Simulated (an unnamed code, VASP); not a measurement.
**Cross-check of Cu2O (Cuprite) between VASP and the unnamed code**

One calculation is typed for both programs; each brings its own data sets. How far apart do they land? The cell is taken from a series of runs on this material, whose earlier steps may have relaxed, scaled, displaced or heated it; both programs get it as it stands.

Main program and level: unnamed code; plane waves, with VASP 6.6.1 beside it; PBE.

**1. Set-up**

The structure is cubic, space group Pn-3m (No. 224). Conventional cell: a = 4.298 Å, b = 4.298 Å, c = 4.298 Å, α = 90.00°, β = 90.00°, γ = 90.00°. Nearest to Cu lie 2 O at 1.86 Å. Nearest to O lie 4 Cu at 1.86 Å. Farther neighbours and most contacts between anions are not listed.

**2. VASP: zone-centre phonons, PBE**

Second derivatives magnify differences that forces hide, and they need a tight electronic threshold.

Lines of VASP's logs that name or quote its potential files are left out.

Contents of INCAR:

```
SYSTEM = Cu2O
PREC = Accurate
ENCUT = 600
EDIFF = 1E-08
NELM = 120
ISMEAR = 0
SIGMA = 0.01
LREAL = .FALSE.
ALGO = Normal
GGA = PE
NBANDS = 34
LASPH = .TRUE.
LORBIT = 11
LWAVE = .FALSE.
LCHARG = .FALSE.
ISIF = 2
IBRION = 8
LEPSILON = .TRUE.
GGA_COMPAT = .FALSE.
EFERMI = MIDGAP
KPAR = 2
```

Contents of POSCAR:

```
Cu2O
1.0
    4.2982976415      0.0000000000      0.0000000000
    0.0000000000      4.2982976415      0.0000000000
    0.0000000000      0.0000000000      4.2982976415
Cu O
4 2
Direct
    0.2500000000      0.2500000000      0.2500000000
    0.2500000000      0.7500000000      0.7500000000
    0.7500000000      0.7500000000      0.2500000000
    0.7500000000      0.2500000000      0.7500000000
    0.0000000000      0.0000000000      0.0000000000
    0.5000000000      0.5000000000      0.5000000000
```

Contents of KPOINTS:

```
Automatic mesh
0
Gamma
8 8 8
0 0 0
```

PAW data sets: Cu and O (PBE family, release 64).

On the command line:

```console
mpirun -np 2 vasp_std
```

Numbers of over 12 decimals in the logs are rounded to 6 here.

Output:

```text
[banner, memory and clock lines left out]
running    2 mpi-ranks, on    1 nodes
 distrk:  each k-point on    1 cores,    2 groups
 distr:  one band on    1 cores,    1 groups

 POSCAR found type information on POSCAR CuO
 POSCAR found :  2 types and       6 ions
 LDA part: xc-table for (Slater+PW92), standard interpolation
 POSCAR, INCAR and KPOINTS ok, starting setup
 FFT: planning ... GRIDC
 FFT: planning ... GRID_SOFT
 FFT: planning ... GRID
 WAVECAR not read
 entering main loop
       N       E                     dE             d eps       ncg     rms          rms(c)
DAV:   1     0.551745543506E+03    0.55175E+03   -0.27886E+04  2380   0.286E+03
DAV:   2     0.652552263104E+02   -0.48649E+03   -0.47181E+03  2384   0.501E+02
DAV:   3    -0.265112276055E+02   -0.91766E+02   -0.88470E+02  3256   0.237E+02
DAV:   4    -0.332756846006E+02   -0.67645E+01   -0.66525E+01  3646   0.698E+01
DAV:   5    -0.333569941654E+02   -0.81310E-01   -0.81091E-01  3324   0.982E+00    0.184E+01
DAV:   6    -0.305538795645E+02    0.28031E+01   -0.62100E+01  3190   0.146E+02    0.126E+01
DAV:   7    -0.272115340701E+02    0.33423E+01   -0.15041E+01  3088   0.957E+01    0.328E+00
DAV:   8    -0.273235619525E+02   -0.11203E+00   -0.19896E+00  2970   0.858E+00    0.161E+00
DAV:   9    -0.273003053157E+02    0.23257E-01   -0.11461E-01  3268   0.454E+00    0.679E-01
DAV:  10    -0.272934991850E+02    0.68061E-02   -0.47403E-02  3274   0.354E+00    0.301E-01
DAV:  11    -0.272922613944E+02    0.12378E-02   -0.91275E-03  3942   0.112E+00    0.857E-02
DAV:  12    -0.272921386518E+02    0.12274E-03   -0.11286E-03  3142   0.343E-01    0.239E-02
DAV:  13    -0.272921502380E+02   -0.11586E-04   -0.16632E-04  3274   0.172E-01    0.945E-03
DAV:  14    -0.272921490381E+02    0.11998E-05   -0.12176E-05  2888   0.750E-02    0.286E-03
DAV:  15    -0.272921489493E+02    0.88764E-07   -0.11658E-06  3358   0.193E-02    0.113E-03
DAV:  16    -0.272921489566E+02   -0.72532E-08   -0.18135E-07  3136   0.432E-03    0.203E-04
DAV:  17    -0.272921489829E+02   -0.26273E-07   -0.58229E-09  1382   0.101E-03    0.210E-04
DAV:  18    -0.272921489892E+02   -0.63555E-08   -0.58865E-09  1320   0.153E-03
   1 F= -.27292149E+02 E0= -.27292149E+02  d E =0.000000E+00
 Linear response reoptimize wavefunctions to high precision
DAV:   1    -0.272921489894E+02   -0.18190E-09   -0.10230E-09  1352   0.316E-04
DAV:   2    -0.272921489895E+02   -0.46384E-10   -0.36315E-10  1316   0.212E-04
 Linear response G [H, r] |phi>, progress :
  Direction:   1
       N       E                     dE             d eps       ncg     rms
RMM:   1    -0.157985489139E+03   -0.15799E+03   -0.39016E+02  3451   0.376E+02
RMM:   2    -0.153239367859E+03    0.47461E+01   -0.24846E+01  2971   0.806E+01
RMM:   3    -0.157634819033E+03   -0.43955E+01   -0.19590E+01  3681   0.300E+01
RMM:   4    -0.158105590892E+03   -0.47077E+00   -0.14774E+00  3665   0.609E+00
RMM:   5    -0.158143078904E+03   -0.37488E-01   -0.17375E-01  3802   0.170E+00
RMM:   6    -0.158147376996E+03   -0.42981E-02   -0.23712E-02  3905   0.496E-01
RMM:   7    -0.158148366088E+03   -0.98909E-03   -0.40983E-03  3872   0.170E-01
RMM:   8    -0.158148496286E+03   -0.13020E-03   -0.73976E-04  3966   0.680E-02
RMM:   9    -0.158148524125E+03   -0.27839E-04   -0.21370E-04  3847   0.337E-02
RMM:  10    -0.158148531398E+03   -0.72731E-05   -0.14494E-04  3843   0.206E-02
RMM:  11    -0.158148533032E+03   -0.16339E-05   -0.13754E-04  3547   0.179E-02
RMM:  12    -0.158148533597E+03   -0.56476E-06   -0.13958E-04  3121   0.165E-02
RMM:  13    -0.158148533761E+03   -0.16461E-06   -0.14039E-04  2913   0.163E-02
RMM:  14    -0.158148533176E+03    0.58514E-06   -0.13441E-04  2854   0.162E-02
RMM:  15    -0.158148533611E+03   -0.43463E-06   -0.13866E-04  2783   0.163E-02
 Linear response G [H, r] |phi>, progress :
  Direction:   2
       N       E                     dE             d eps       ncg     rms
RMM:   1    -0.157734701358E+03   -0.15773E+03   -0.38478E+02  3514   0.375E+02
RMM:   2    -0.155698562128E+03    0.20361E+01   -0.24481E+01  2951   0.776E+01
RMM:   3    -0.159876461374E+03   -0.41779E+01   -0.19394E+01  3700   0.298E+01
RMM:   4    -0.160355672676E+03   -0.47921E+00   -0.13950E+00  3654   0.607E+00
RMM:   5    -0.160392695751E+03   -0.37023E-01   -0.16655E-01  3830   0.178E+00
RMM:   6    -0.160397064695E+03   -0.43689E-02   -0.24046E-02  3925   0.512E-01
RMM:   7    -0.160398068052E+03   -0.10034E-02   -0.40145E-03  3909   0.171E-01
RMM:   8    -0.160398195227E+03   -0.12718E-03   -0.69459E-04  3952   0.689E-02
RMM:   9    -0.160398228414E+03   -0.33187E-04   -0.18457E-04  3890   0.324E-02
RMM:  10    -0.160398233685E+03   -0.52707E-05   -0.77674E-05  3850   0.201E-02
RMM:  11    -0.160398236361E+03   -0.26764E-05   -0.77246E-05  3634   0.158E-02
RMM:  12    -0.160398237226E+03   -0.86410E-06   -0.80950E-05  3231   0.145E-02
RMM:  13    -0.160398237215E+03    0.10450E-07   -0.79867E-05  2975   0.144E-02
[...]
RMM:  15    -0.217582142435E+01   -0.97420E-09   -0.57726E-07  1963   0.102E-03
 change of polarisation eV/A/(eV/A) component  3 :    -0.225    -0.222     4.352
 dielectric tensor                  component  3 :    -0.512    -0.507    10.916
 Linear response to external field, progress :
  Direction:   1
[...]
RMM:  15    -0.180068997194E+01   -0.48955E-06   -0.54960E-07  6418   0.952E-04    0.124E-05
RMM:  16    -0.180068972810E+01    0.24383E-06   -0.53784E-07  4922   0.959E-04    0.358E-06
 change of polarisation eV/A/(eV/A) component  2 :    -0.373     3.454    -0.262
 dielectric tensor                  component  2 :    -0.849     8.871    -0.597
 Linear response to external field, progress :
  Direction:   3
       N       E                     dE             d eps       ncg     rms          rms(c)
RMM:   1    -0.755377554164E+00   -0.75538E+00   -0.28839E+00  5653   0.332E+01
RMM:   2    -0.158328363478E+01   -0.82791E+00    0.14952E+00  6297   0.717E+00    0.148E+00
RMM:   3    -0.169821281320E+01   -0.11493E+00    0.42209E-01  6550   0.368E+00    0.856E-01
RMM:   4    -0.179100588299E+01   -0.92793E-01   -0.33765E-02  7309   0.223E+00    0.108E-01
RMM:   5    -0.179438190754E+01   -0.33760E-02    0.43158E-04  7355   0.895E-01    0.751E-02
RMM:   6    -0.179768093675E+01   -0.32990E-02   -0.90456E-04  6893   0.412E-01    0.382E-02
RMM:   7    -0.180034273154E+01   -0.26618E-02   -0.31758E-04  6931   0.210E-01    0.933E-03
RMM:   8    -0.180050236276E+01   -0.15963E-03   -0.21818E-04  8177   0.885E-02    0.629E-03
RMM:   9    -0.180082286136E+01   -0.32050E-03   -0.18015E-05  8099   0.220E-02    0.251E-03
RMM:  10    -0.180063401427E+01    0.18885E-03   -0.22304E-06  7943   0.961E-03    0.113E-03
RMM:  11    -0.180065682925E+01   -0.22815E-04   -0.59304E-07  8337   0.311E-03    0.636E-04
RMM:  12    -0.180068560803E+01   -0.28779E-04   -0.69236E-07  7412   0.187E-03    0.799E-05
RMM:  13    -0.180068934661E+01   -0.37386E-05   -0.56751E-07  8621   0.123E-03    0.429E-05
RMM:  14    -0.180068954404E+01   -0.19743E-06   -0.60178E-07  7428   0.101E-03    0.132E-05
RMM:  15    -0.180069008194E+01   -0.53789E-06   -0.59582E-07  6463   0.963E-04    0.125E-05
RMM:  16    -0.180068981655E+01    0.26538E-06   -0.59657E-07  4940   0.970E-04    0.379E-06
 change of polarisation eV/A/(eV/A) component  3 :    -0.283    -0.352     3.454
 dielectric tensor                  component  3 :    -0.645    -0.801     8.871
 Linear response DOF=           2
 Linear response progress:
  Degree of freedom:   1/  2
       N       E                     dE             d eps       ncg     rms          rms(c)
RMM:   1    -0.247964060041E+00   -0.24796E+00   -0.28628E-01 15662   0.646E+00
RMM:   2    -0.243093138964E+00    0.48709E-02   -0.11835E-02 12941   0.125E+00    0.150E-01
RMM:   3    -0.243524846086E+00   -0.43171E-03   -0.30146E-03 15331   0.349E-01    0.952E-02
RMM:   4    -0.243784982729E+00   -0.26014E-03   -0.34381E-04 15381   0.129E-01    0.138E-02
RMM:   5    -0.243781735534E+00    0.32472E-05   -0.15114E-05 15743   0.280E-02    0.682E-03
RMM:   6    -0.243780732723E+00    0.10028E-05   -0.56318E-06 14464   0.901E-03    0.417E-03
RMM:   7    -0.243786100060E+00   -0.53673E-05   -0.78003E-07 13274   0.105E-02    0.264E-03
RMM:   8    -0.243787055302E+00   -0.95524E-06   -0.91702E-07 13108   0.713E-03    0.396E-04
RMM:   9    -0.243783912694E+00    0.31426E-05    0.31567E-08 16324   0.243E-03    0.283E-04
RMM:  10    -0.243783339603E+00    0.57309E-06   -0.21389E-07 16619   0.769E-04    0.212E-04
RMM:  11    -0.243782606539E+00    0.73306E-06   -0.98885E-08 17222   0.572E-04    0.985E-05
RMM:  12    -0.243782244079E+00    0.36246E-06   -0.73028E-08 16078   0.504E-04    0.369E-05
RMM:  13    -0.243782128851E+00    0.11523E-06   -0.10705E-07 16863   0.454E-04    0.221E-05
RMM:  14    -0.243782023699E+00    0.10515E-06   -0.71129E-08 17199   0.424E-04    0.145E-05
RMM:  15    -0.243781958634E+00    0.65065E-07   -0.64264E-08 16784   0.415E-04    0.615E-06
RMM:  16    -0.243781892260E+00    0.66374E-07   -0.10596E-07 18821   0.412E-04    0.254E-06
RMM:  17    -0.243781910325E+00   -0.18065E-07   -0.12442E-07 19345   0.404E-04    0.104E-06
RMM:  18    -0.243781907704E+00    0.26205E-08   -0.12308E-07 18174   0.402E-04    0.182E-07
RMM:  19    -0.243781906673E+00    0.10311E-08   -0.12113E-07 14260   0.402E-04    0.147E-07
RMM:  20    -0.243781907151E+00   -0.47808E-09   -0.12150E-07 11855   0.402E-04    0.492E-08
 first order change of Fermi-energy   0.72373E-04
 force on displaced ion       1 direction 1 :  -8.990  -7.337  -7.337
 Born effective charge ion    1 direction 1 :   0.822   0.420   0.420
 Linear response progress:
  Degree of freedom:   2/  2
       N       E                     dE             d eps       ncg     rms          rms(c)
RMM:   1    -0.374301557703E+00   -0.37430E+00    0.46795E-01 15378   0.473E+00
RMM:   2    -0.364971306957E+00    0.93303E-02   -0.21212E-02  8135   0.173E+00    0.141E-01
RMM:   3    -0.367138522758E+00   -0.21672E-02   -0.83807E-03  9831   0.597E-01    0.751E-02
RMM:   4    -0.367708488024E+00   -0.56997E-03   -0.98571E-04  8808   0.332E-01    0.820E-02
RMM:   5    -0.368566975183E+00   -0.85849E-03   -0.41678E-04  8775   0.200E-01    0.163E-02
RMM:   6    -0.368609373360E+00   -0.42398E-04   -0.22796E-04 11451   0.735E-02    0.888E-03
RMM:   7    -0.368569437314E+00    0.39936E-04   -0.69238E-06 10760   0.169E-02    0.746E-03
RMM:   8    -0.368565839810E+00    0.35975E-05   -0.16767E-06 11364   0.922E-03    0.136E-03
RMM:   9    -0.368556194242E+00    0.96456E-05   -0.32448E-07 11483   0.321E-03    0.614E-04
RMM:  10    -0.368547936321E+00    0.82579E-05   -0.20500E-07 11217   0.221E-03    0.365E-04
RMM:  11    -0.368546834281E+00    0.11020E-05   -0.22573E-07 10388   0.107E-03    0.217E-04
RMM:  12    -0.368548069994E+00   -0.12357E-05   -0.15131E-07 11227   0.820E-04    0.555E-05
RMM:  13    -0.368548450983E+00   -0.38099E-06   -0.18034E-07 12216   0.699E-04    0.270E-05
RMM:  14    -0.368548454201E+00   -0.32174E-08   -0.15629E-07 11337   0.606E-04    0.210E-05
RMM:  15    -0.368548272074E+00    0.18213E-06   -0.13965E-07 12162   0.612E-04    0.191E-06
RMM:  16    -0.368548251429E+00    0.20644E-07   -0.14272E-07 13136   0.591E-04    0.251E-06
RMM:  17    -0.368548280003E+00   -0.28574E-07   -0.14372E-07 12490   0.583E-04    0.683E-07
RMM:  18    -0.368548279703E+00    0.30022E-09   -0.14259E-07 12989   0.582E-04    0.246E-07
RMM:  19    -0.368548282993E+00   -0.32904E-08   -0.14338E-07 10380   0.581E-04    0.749E-08
 first order change of Fermi-energy   0.18050E-03
 force on displaced ion       5 direction 1 : -16.163  -0.000  -0.000
 Born effective charge ion    5 direction 1 :  -1.647   0.000   0.000
 Born effective charges drift removed
 Linear response finished
```

Hardware: 2 MPI ranks of Intel Xeon Platinum 8488C (Sapphire Rapids), shared host.

(Continued in part 2 of 3.)

[Lines on the potential files, build, host, timing and source positions are cut from VASP's logs without a mark.]

[Logs are printed without paths, hosts, clocks, repeated set-up lines and the standing remarks that a program may print on its own settings, such as how far it seeks lower states.]

[Hosts, paths, dates, database ids (printed as entryN), source tags and the programs' standing remarks are cut or masked in the printed files.]

[VASP runs that did not converge can be left out without a line of their own.]
